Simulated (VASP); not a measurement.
# AlSi63H (a cell with a defect) in VASP: further runs, part 2 of 2

VASP 6.6.1.

### Step 3. Single point, HSE06

File POSCAR:

```
AlSi63H
1.0
   10.9395664800      0.0000000000      0.0000000000
    0.0000000000     10.9395664800      0.0000000000
    0.0000000000      0.0000000000     10.9395664800
Si Al H
63 1 1
Direct
   -0.0028309880     -0.0039757010      0.2486824260
   -0.0031738630      0.2484970750     -0.0042372410
    0.2510668960      0.0010280760      0.0010467780
    0.2300545890      0.2335919860      0.2333998580
    0.1192564610      0.1183137360      0.3757176530
    0.1188839640      0.3754565620      0.1179242570
    0.3794275750      0.1244835910      0.1244441560
    0.0009657670     -0.0006037540      0.7496651690
    0.0005129460      0.2504913760      0.4998020940
    0.2507497350     -0.0013242740      0.4997509030
    0.2508198920      0.2497727990      0.7493567120
    0.1259964240      0.1246306620      0.8742912830
    0.1255129830      0.3756734180      0.6255439850
    0.3755730980      0.1225519810      0.6263594710
    0.3756703520      0.3748724040      0.8740246930
    0.0004988380      0.4996484280      0.2503695770
    0.0010048530      0.7497009910     -0.0005070190
    0.2507038580      0.4996200910     -0.0012488210
    0.2508302250      0.7492711490      0.2498363330
    0.1255137800      0.6253578380      0.3756289250
    0.1260597700      0.8743175580      0.1247424540
    0.3755783980      0.6261530350      0.1227353330
    0.3756774040      0.8740029900      0.3748933780
   -0.0000215980      0.4992123910      0.7493512860
   -0.0000392670      0.7491889090      0.4991747380
    0.2473338180      0.5079933010      0.5080695460
    0.2504573660      0.7532111660      0.7532116650
    0.1252799030      0.6246492250      0.8742362430
    0.1252075270      0.8741098060      0.6246111170
    0.3751262340      0.6297014400      0.6296952720
    0.3757286690      0.8767864800      0.8768604750
    0.5018691110     -0.0010236040      0.2514892090
    0.5019080890      0.2515556650     -0.0009715670
    0.7497567420     -0.0007426980     -0.0006630920
    0.7506321060      0.2496053930      0.2496600960
    0.6288737710      0.1222521210      0.3757380640
    0.6288639470      0.3757727860      0.1224005520
    0.8744128120      0.1240922720      0.1241905510
    0.8752490920      0.3745716760      0.3745955460
    0.5001136690     -0.0014023560      0.7504495100
    0.5070519740      0.2412011010      0.5056164610
    0.7527494110     -0.0013433460      0.5004381120
    0.7511788170      0.2501918900      0.7507253810
    0.6253142260      0.1245095890      0.8743061310
    0.6270241600      0.3730979120      0.6261624830
    0.8761953890      0.1252992550      0.6255442810
    0.8749436920      0.3754712220      0.8733052680
    0.5072445180      0.5056847360      0.2415453650
    0.5000342990      0.7502619510     -0.0013626270
    0.7527028210      0.5004100800     -0.0012998470
    0.7513532450      0.7508816070      0.2501895510
    0.6272702200      0.6263489260      0.3731895550
    0.6252590550      0.8741878150      0.1244711180
    0.8762003230      0.6255377370      0.1252964910
    0.8751550220      0.8734187150      0.3754775080
    0.5008860980      0.4998610420      0.7494800320
    0.5009374810      0.7495163750      0.4999063580
    0.7497919270      0.4992426460      0.4992913640
    0.7506022460      0.7494889240      0.7495273530
    0.6258630210      0.6245826390      0.8746677800
    0.6258866290      0.8746842890      0.6246625950
    0.8750763310      0.6241713910      0.6242492580
    0.8755743070      0.8745701100      0.8746119670
    0.3984079590      0.3950298020      0.3951777630
    0.2881700860      0.3420560100      0.3390800970
```

File INCAR.step1:

```
SYSTEM = AlSi63H
PREC = Accurate ; ENCUT = 520
EDIFF = 1E-5 ; ISMEAR = -1
SIGMA = 0.01 ; LREAL = Auto
LASPH = .TRUE. ; NELM = 60
ALGO = Normal ; ISIF = 2
LWAVE = .TRUE. ; LCHARG = .FALSE.
NBANDS = 166 ; GGA = PE
LUSENCCL = .FALSE.
```

File INCAR.step2:

```
SYSTEM = AlSi63H
PREC = Accurate ; ENCUT = 520
EDIFF = 1E-6 ; ISMEAR = -1
SIGMA = 0.01 ; LREAL = Auto
LASPH = .TRUE. ; NELM = 60
ALGO = Normal ; ISIF = 2
LWAVE = .FALSE. ; LCHARG = .FALSE.
GGA = PE ; LHFCALC = .TRUE.
HFSCREEN = 0.2079 ; PRECFOCK = Fast
NBANDS = 166 ; ISTART = 1
LUSENCCL = .FALSE.
```

File KPOINTS:

```
regular mesh
0
G
  1 1 1
  0 0 0
```

Potentials or basis: VASP PAW PBE potentials, release 64 (Si, Al, H).

Started as:

```sh
$ cat potpaw_PBE.64/Si/POTCAR potpaw_PBE.64/Al/POTCAR potpaw_PBE.64/H/POTCAR > POTCAR
$ cp INCAR.step1 INCAR
$ mpirun -np 1 vasp_gam > vasp.out
$ cp INCAR.step2 INCAR
$ mpirun -np 1 vasp_gam > vasp.out
```

OUTCAR:

```text
SYSTEM = AlSi63H
   PREC = Accurate
   ENCUT = 520
   EDIFF = 1E-6
   ISMEAR = -1
   LREAL = Auto
   LASPH = .TRUE.
   NELM = 60
   ISIF = 2
   GGA = PE
   LHFCALC = .TRUE.
   HFSCREEN = 0.2079
   PRECFOCK = Fast
   ISTART = 1

 ion  position               nearest neighbor table
   1  0.997  0.996  0.249-  55 2.35   5 2.35  21 2.37  38 2.37
   2  0.997  0.248  0.996-   6 2.34  47 2.35  12 2.37  38 2.37
   3  0.251  0.001  0.001-  31 2.36   7 2.37  21 2.37  12 2.37
   4  0.230  0.234  0.233-  65 1.77   6 2.34   5 2.34   7 2.35  64 3.11
   5  0.119  0.118  0.376-   4 2.34   1 2.35   9 2.37  10 2.37
   6  0.119  0.375  0.118-   4 2.34   2 2.34  16 2.37  18 2.37
   7  0.379  0.124  0.124-   4 2.35  33 2.37  32 2.37   3 2.37
   8  0.001  0.999  0.750-  29 2.37  46 2.37  12 2.37  63 2.37
   9  0.001  0.250  0.500-  39 2.37  46 2.37   5 2.37  13 2.37
  10  0.251  0.999  0.500-  23 2.37  29 2.37  14 2.37   5 2.37
[... 51 lines left out ...]
  62  0.875  0.624  0.624-  24 2.37  25 2.37  59 2.37  58 2.37
  63  0.876  0.875  0.875-  59 2.37   8 2.37  17 2.37  34 2.37
  64  0.398  0.395  0.395-  65 1.47  41 2.39  48 2.39  26 2.40   4 3.11
  65  0.288  0.342  0.339-  64 1.47   4 1.77

  LATTYP: Found a simple cubic cell.
 ALAT       =    10.9395664800

  Lattice vectors:

 A1 = (  10.9395664800,   0.0000000000,   0.0000000000)
 A2 = (   0.0000000000,  10.9395664800,   0.0000000000)
 A3 = (   0.0000000000,   0.0000000000,  10.9395664800)

Analysis of symmetry for initial positions (statically):
=====================================================================
 Subroutine PRICEL returns:
 Original cell was already a primitive cell.

 Routine SETGRP: Setting up the symmetry group for a
 simple cubic supercell.

 Subroutine GETGRP returns: Found  1 space group operations
 (whereof  1 operations were pure point group operations)
 out of a pool of 48 trial point group operations.

The static configuration has the point symmetry C_1 .

Analysis of symmetry for dynamics (positions and initial velocities):
=====================================================================
 Subroutine PRICEL returns:
 Original cell was already a primitive cell.

 Routine SETGRP: Setting up the symmetry group for a
 simple cubic supercell.

 Subroutine GETGRP returns: Found  1 space group operations
 (whereof  1 operations were pure point group operations)
 out of a pool of 48 trial point group operations.

The dynamic configuration has the point symmetry C_1 .

 Subroutine INISYM returns: Found  1 space group operations
 (whereof  1 operations are pure point group operations),
 and found     1 'primitive' translations

----------------------------------------------------------------------------------------

                                     Primitive cell

  volume of cell :    1309.1829

  direct lattice vectors                    reciprocal lattice vectors
    10.939566480  0.000000000  0.000000000     0.091411301  0.000000000  0.000000000
     0.000000000 10.939566480  0.000000000     0.000000000  0.091411301  0.000000000
[... 169 lines left out ...]
   k-points           NKPTS =      1   k-points in BZ     NKDIM =      1   number of bands    NBANDS=    166
   number of dos      NEDOS =    301   number of ions     NIONS =     65
   total plane-waves  NPLWV = 592704
   dimension x,y,z NGX =    84 NGY =   84 NGZ =   84
   dimension x,y,z NGXF=   168 NGYF=  168 NGZF=  168
   ions per type =              63   1   1
   NGX,Y,Z   is equivalent  to a cutoff of  12.77, 12.77, 12.77 a.u.
   NGXF,Y,Z  is equivalent  to a cutoff of  25.53, 25.53, 25.53 a.u.
 SYSTEM =  AlSi63H
   PREC   = accura    normal or accurate (medium, high low for compatibility)
   ISTART =      1    job   : 0-new  1-cont  2-samecut
   ICHARG =      0    charge: 1-file 2-atom 10-const
   ISPIN  =      1    spin polarized calculation?
   LNONCOLLINEAR =      F non collinear calculations
   LSORBIT =      F    spin-orbit coupling
   LASPH  =      T    aspherical Exc in radial PAW
   ENCUT  =  520.0 eV  38.22 Ry    6.18 a.u.  20.34 20.34 20.34*2*pi/ulx,y,z
   NELM   =     60;   NELMIN=  2; NELMDL=  0     # of ELM steps
   EDIFF  = 0.1E-05   stopping-criterion for ELM
   LREAL  =      T    real-space projection
   EDIFFG = 0.1E-04   stopping-criterion for IOM
   NSW    =      0    number of steps for IOM
   IBRION =     -1    ionic relax: 0-MD 1-quasi-New 2-CG
   NFREE  =      0    steps in history (QN), initial steepest desc. (CG)
   ISIF   =      2    stress and relaxation
   ISYM   =      3    0-nonsym 1-usesym 2-fastsym
   POTIM  = 0.5000    time-step for ionic-motion
   TEBEG  =    0.0;   TEEND  =   0.0 temperature during run
   PSTRESS=    0.0 pullay stress
   NELECT =     256.0000    total number of electrons
   NUPDOWN=      -1.0000    fix difference up-down
   EMIN   =  10.00;   EMAX   =-10.00  energy-range for DOS
   EFERMI =   0.00;   METHOD = LEGACY
   ISMEAR =    -1;   SIGMA  =   0.01  broadening in eV -4-tet -1-fermi 0-gaus
   EFERMI_NEDOS =   21; number of points for ismear=-14 and -15
   IALGO  =     38    algorithm
   IMIX   =      1    mixing-type and parameters
     AMIX     =   0.40;   BMIX     =  1.00
     AMIX_MAG =   1.60;   BMIX_MAG =  1.00
  volume/ion in A,a.u.               =      20.14       135.92
  Fermi-wavevector in a.u.,A,eV,Ry     =   0.950214  1.795644 12.284788  0.902906
  Thomas-Fermi vector in A             =   2.078570
   LORBIT       =      0    0 simple, 1 ext, 2 COOP (PROOUT), +10 PAW based schemes
   GGA     = PE    functional components
   LHFCALC =     T    Hartree Fock is set to
   PRECFOCK=fast      Normal, Fast or Accurate (Low or Medium for compatibility)
   ENCUT4O =  -1.0   cutoff for four orbital integrals eV
   NKREDX  =     1    reduce k-point grid by
   NKREDY  =     1    reduce k-point grid by
   NKREDZ  =     1    reduce k-point grid by
   AEXX    =    0.2500 exact exchange contribution
   HFSCREEN=    0.2079 screening length (either q_TF or 0.3 A-1)
   HFSCREENC=   0.2079 screening length for correlation (either q_TF or 0.3 A-1)
   ENCUTFOCK=  -1.0 apply spherical cutoff to Coloumb kernel
   IVDW    =     0    specifies the selected vdW correction
   LEPSILON=     F    determine dielectric tensor
   LRPA    =     F    only Hartree local field effects (RPA)
 non-spin polarized calculation
  energy-cutoff  :      520.00
  volume of cell :     1309.18
 maximum number of plane-waves:     17637
 NGX is ok and might be reduce to    84
  NGX = 42; NGY = 42; NGZ = 42

 number of electron     255.9999979 magnetization

 Free energy of the ion-electron system (eV)
  ---------------------------------------------------
  ext. energy  EPLUGINS =         0.00000000
  ---------------------------------------------------
  free energy    TOTEN  =      -395.96015896 eV

  energy without entropy =     -395.96015896  energy(sigma->0) =     -395.96015896

 E-fermi :   5.5784     XC(G=0):  -7.7648

 val. band max:        5.3180212849   @ k =   0.0000   0.0000   0.0000
 cond. band min:       6.5065559968   @ k =   0.0000   0.0000   0.0000
 fundamental gap:      1.1885347119
 Fermi energy:         5.5784264755

 k-point     1 :       0.0000    0.0000    0.0000
  band No.  band energies     occupation
      1      -7.8534      2.00000
      2      -6.7720      2.00000
      3      -6.7094      2.00000
      4      -6.7012      2.00000
      5      -6.6636      2.00000
      6      -6.6605      2.00000
[... 132 lines left out ...]
    139       7.1406      0.00000
    140       7.1511      0.00000
 [bands above 140 left out]

------------------------ aborting loop because EDIFF is reached ----------------------------------------

  FORCE on cell =-STRESS in cart. coord.  units (eV):
  Direction    XX          YY          ZZ          XY          YZ          ZX
  --------------------------------------------------------------------------------------
  -------------------------------------------------------------------------------------
  Total       -0.0910779     -3.1994200     -3.0215387      0.8776252     -0.6667171      0.9704844
  in kB       -0.1114611     -3.9154483     -3.6977574      1.0740373     -0.8159280      1.1876782
  external PRESSURE =      -2.5748890 kB  Pullay stress =       0.0000000 kB

 VOLUME and BASIS-vectors are now :
 -----------------------------------------------------------------------------
  energy-cutoff  :      520.00
  volume of cell :     1309.18
      direct lattice vectors                 reciprocal lattice vectors
    10.939566480  0.000000000  0.000000000     0.091411301  0.000000000  0.000000000
     0.000000000 10.939566480  0.000000000     0.000000000  0.091411301  0.000000000
     0.000000000  0.000000000 10.939566480     0.000000000  0.000000000  0.091411301

 POSITION                                       TOTAL-FORCE (eV/Angst)
 -----------------------------------------------------------------------------------
     10.90860     10.89607      2.72048         0.011168      0.013776     -0.082992
     10.90485      2.71845     10.89321         0.012942     -0.084050      0.012363
      2.74656      0.01125      0.01145        -0.043607      0.001641      0.002917
      2.51670      2.55540      2.55329         0.685831      1.110564      1.082001
      1.30461      1.29430      4.11019         0.088449      0.093905      0.088937
      1.30054      4.10733      1.29004         0.093351      0.091542      0.099992
[... 57 lines left out ...]
      4.35841      4.32145      4.32307         1.895527      0.799620      0.850909
      3.15246      3.74194      3.70939        -2.988840     -2.294890     -2.323321
 -----------------------------------------------------------------------------------
    total drift:                                0.002399     -0.022076     -0.019052

  FREE ENERGIE OF THE ION-ELECTRON SYSTEM (eV)
  ---------------------------------------------------
  free  energy   TOTEN  =      -395.9601589561 eV

  energy  without entropy=     -395.9601589561  energy(sigma->0) =     -395.96015896
```

Wall time 4.8 min (1 × NVIDIA H100 80GB with 1 thread of AMD EPYC 7R13 (Zen 3), shared host); peak memory 1.7 GiB.

What came out:

* Free energy: -395.9602 eV
* Pressure: -0.3 GPa
* Largest force: 4.427 eV/Å
* Band gap on the k mesh: 1.19 eV

Forces in eV/Å, atoms in the order of the input:
```
Si   0.011  0.014 -0.083
Si   0.013 -0.084  0.012
Si  -0.044  0.002  0.003
Si   0.686  1.111  1.082
Si   0.088  0.094  0.089
Si   0.093  0.092  0.100
Si   0.021  0.005  0.007
Si   0.000 -0.001 -0.009
Si  -0.007  0.006  0.005
Si   0.005 -0.007  0.008
Si  -0.003 -0.002 -0.002
Si   0.010  0.004 -0.003
Si   0.023  0.003 -0.011
Si   0.010  0.013 -0.007
Si   0.001 -0.001 -0.001
Si  -0.008  0.006  0.006
Si  -0.001 -0.009 -0.002
Si   0.004  0.009 -0.007
Si  -0.003 -0.002 -0.002
Si   0.024 -0.009  0.004
Si   0.010 -0.002  0.003
Si   0.011 -0.007  0.014
Si   0.001 -0.001  0.000
Si   0.002  0.002 -0.011
Si   0.003 -0.012  0.001
Si   0.047  0.119  0.120
Si   0.030  0.009  0.009
Si   0.001  0.003 -0.010
Si   0.002 -0.008  0.003
Si  -0.076  0.017  0.018
Si   0.009  0.008  0.008
Si   0.006 -0.002  0.006
Si   0.004  0.007 -0.001
Si  -0.008 -0.002 -0.002
Si  -0.004  0.000 -0.001
Si  -0.008  0.012  0.014
Si  -0.008  0.015  0.012
Si  -0.010  0.007  0.007
Si   0.003 -0.005 -0.004
Si  -0.005 -0.002 -0.005
Si   0.065  0.047  0.067
Si  -0.006  0.000 -0.007
Si   0.011  0.020  0.009
Si   0.004 -0.004 -0.009
Si   0.015 -0.066  0.013
Si  -0.010 -0.005  0.004
Si   0.010  0.027  0.010
Si   0.069  0.068  0.049
Si  -0.005 -0.007 -0.001
Si  -0.008 -0.007  0.001
Si   0.010  0.007  0.019
Si   0.014  0.013 -0.068
Si   0.002 -0.006 -0.002
Si  -0.009  0.003 -0.003
Si   0.010  0.014  0.027
Si   0.003  0.005 -0.010
Si   0.003 -0.009  0.005
Si  -0.008  0.007  0.006
Si  -0.003  0.000  0.000
Si   0.001 -0.002 -0.004
Si   0.001 -0.005 -0.002
Si  -0.007 -0.002 -0.002
Si   0.001 -0.002 -0.002
Al   1.896  0.800  0.851
H   -2.989 -2.295 -2.323
```

Levels at points of the mesh, in eV from the valence-band top:
| k point | band 124 | band 125 | band 126 | band 127 | band 128 | band 129 | band 130 | band 131 | band 132 | band 133 |
| --- | --- | --- | --- | --- | --- | --- | --- | --- | --- | --- |
| (0.00, 0.00, 0.00) | -0.91 | -0.90 | -0.10 | 0.00 | 0.00 | 1.19 | 1.25 | 1.32 | 1.33 | 1.35 |

Caveat: the k points lie up to 0.57 Å⁻¹ apart; the PAW data sets were made with another functional, which shifts forces and pressure a little.
